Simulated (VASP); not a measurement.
Energy against volume of K$_{2}$S (antifluorite). Calculation: PBE GGA with D4 dispersion, VASP's PBE PAW potentials (set 64) (plane waves; VASP).

| V (Å³/atom) | E (eV/atom) |
|---|---|
| 31.871 | -3.22743 |
| 32.889 | -3.23365 |
| 33.906 | -3.23556 |
| 34.923 | -3.23381 |
| 35.940 | -3.22894 |

Q: Fit a third-order Birch-Murnaghan equation of state.

A: 
```yaml
volume_per_atom: 33.90 Å³/atom
bulk_modulus: 19.2 GPa
pressure_derivative_of_the_bulk_modulus: 4.42
lattice_constant_a: 7.410 Å
```

Measured: a 7.391 Å (computed value off by +0.3 %), as given by Syrotyuk et al., Condensed Matter Physics (2015), arXiv:1510.06546. The calculation is for a static lattice, while the measured a holds thermal and zero-point effects, which are part of the difference.

The compound is K2S in the antifluorite structure. The cell was not relaxed at this level.
